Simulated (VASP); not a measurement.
Wanted: the native input for a VASP 6.6.1 run.

```yaml
Task: single point
Functional: r2SCAN
Potentials_or_basis: VASP PAW PBE potentials, release 64 (Mn_pv, Zn)
Cutoff: 520 eV
k_mesh: 12 × 12 × 7
Occupations: fermi-dirac, width 0.1 eV
Spin: collinear spin, ferromagnetic start
Starting_moments: "[5.2, 0.0] μB"
Dipole_correction: no
Further_INCAR_settings: ALGO = Normal; EDIFF = 1e-06; NBANDS = 24
```

The system is MnZn.

```
CELL_PARAMETERS angstrom
2.59367 0.00000 0.00000
-1.29684 2.24619 0.00000
0.00000 0.00000 4.32128
ATOMIC_POSITIONS crystal
Mn 0.66667 0.33333 0.50000
Zn 0.33333 0.66667 0.00000
```

One way to write it, as run:

POSCAR

```
MnZn
1.0
    2.5936696851      0.0000000000      0.0000000000
   -1.2968397520      2.2461863462      0.0000000000
    0.0000000000      0.0000000000      4.3212772339
Mn Zn
1 1
Direct
    0.6666666667      0.3333333333      0.5000000000
    0.3333333333      0.6666666667      0.0000000000
```

INCAR.step1

```
SYSTEM = MnZn
PREC     = Accurate       ! precision mode
ENCUT    = 520            ! plane-wave cutoff, eV
ISMEAR   = -1             ! smearing method
SIGMA    = 0.1            ! smearing width, eV
LREAL    = .False.        ! projectors in reciprocal space
LASPH    = .True.         ! aspherical terms in the spheres
NELM     = 150            ! most SCF steps
ISPIN    = 2              ! spin polarisation
MAGMOM   = 5.2 0          ! initial moments
LMAXMIX  = 4              ! l up to which the mixer works
NBANDS   = 24             ! bands
GGA      = PE             ! functional
ALGO     = Normal         ! electronic algorithm
EDIFF    = 1E-4           ! SCF threshold, eV
LWAVE    = .True.         ! write WAVECAR
LCHARG   = .False.        ! write CHGCAR
```

INCAR.step2

```
SYSTEM = MnZn
PREC     = Accurate       ! precision mode
ENCUT    = 520            ! plane-wave cutoff, eV
EDIFF    = 1E-6           ! SCF threshold, eV
ISMEAR   = -1             ! smearing method
SIGMA    = 0.1            ! smearing width, eV
LREAL    = .False.        ! projectors in reciprocal space
LASPH    = .True.         ! aspherical terms in the spheres
NELM     = 150            ! most SCF steps
ALGO     = Normal         ! electronic algorithm
ISIF     = 2              ! what is computed and relaxed
LWAVE    = .False.        ! write WAVECAR
LCHARG   = .False.        ! write CHGCAR
ISPIN    = 2              ! spin polarisation
MAGMOM   = 5.2 0          ! initial moments
LORBIT   = 11             ! projections on sites
LMAXMIX  = 4              ! l up to which the mixer works
METAGGA  = R2SCAN         ! meta-GGA
LMIXTAU  = .True.       
NBANDS   = 24             ! bands
ISTART   = 1
```

KPOINTS

```
regular mesh
0
Gamma
  12 12 7
  0 0 0
```

Potentials or basis: VASP PAW PBE potentials, release 64 (Mn_pv, Zn).

Launch:

```bash
$ cat potpaw_PBE.64/Mn_pv/POTCAR potpaw_PBE.64/Zn/POTCAR > POTCAR
$ cp INCAR.step1 INCAR
$ mpirun -np 1 vasp_std > vasp.out
$ cp INCAR.step2 INCAR
$ mpirun -np 1 vasp_std > vasp.out
```

It gave:

| Item | Value |
| --- | --- |
| Pressure | 16.7 GPa |
| Net moment | 3.37 μB per cell |
| Site moments | Mn +3.37; Zn -0.07 μB |
| Valence electrons inside the program's atomic spheres | Mn 11.75; Zn 10.99 |

Caveat: the stress differs along the axes, from 11 to 19 GPa; the PAW data sets were made with another functional, which shifts forces and pressure a little.

It took 5.5 min on 1 thread of Intel(R) Xeon(R) Platinum 8259CL CPU @ 2.50GHz (Skylake/Cascade Lake), on a shared host, peak memory 0.2 GiB.
